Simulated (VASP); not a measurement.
TaNi3, 4 atoms in the cell. The structure is tetragonal, space group I4/mmm (No. 139). The conventional cell has a = 3.636 Å, b = 3.636 Å, c = 7.497 Å, α = 90.00°, β = 90.00°, γ = 90.00°. Around Ta (site symmetry 4/mmm) lie 12 Ni at 2.57 to 2.61 Å. Around Ni (site symmetry -4m2) lie 8 Ni at 2.57 to 2.61 Å and 4 Ta at 2.61 Å. Around Ni (site symmetry 4/mmm) lie 4 Ta at 2.57 Å and 8 Ni at 2.61 Å. 

```yaml
Program: VASP 6.6.1
Task: relaxation of cell and atoms
Functional: PBE
Potentials_or_basis: VASP PAW PBE potentials, release 64 (Ta_pv, Ni)
Cutoff: 520 eV
k_mesh: 13 × 13 × 13
Occupations: gaussian, width 0.1 eV
Spin: collinear spin, ferromagnetic start
Starting_moments: "[0.0, 1.0, 1.0, 1.0] μB"
Further_INCAR_settings: ALGO = Normal; EDIFF = 1e-07; IBRION = 2; POTIM = 0.3; EDIFFG = -0.005; NSW = 60; ISIF = 3
```

Potentials or basis: VASP PAW PBE potentials, release 64 (Ta_pv, Ni).

The run is started by

```sh
$ cat potpaw_PBE.64/Ta_pv/POTCAR potpaw_PBE.64/Ni/POTCAR > POTCAR
$ mpirun -np 2 vasp_std > vasp.out
```

Hardware: 2 MPI ranks on Intel(R) Xeon(R) Platinum 8488C (Sapphire Rapids), on a shared host.

How long does it take, and how much memory?

Run time: 5.1 min on 2 MPI ranks on Intel(R) Xeon(R) Platinum 8488C (Sapphire Rapids), on a shared host, peak memory 0.52 GiB a rank. Counts: scf iterations 19, k points 196, ion steps 1.
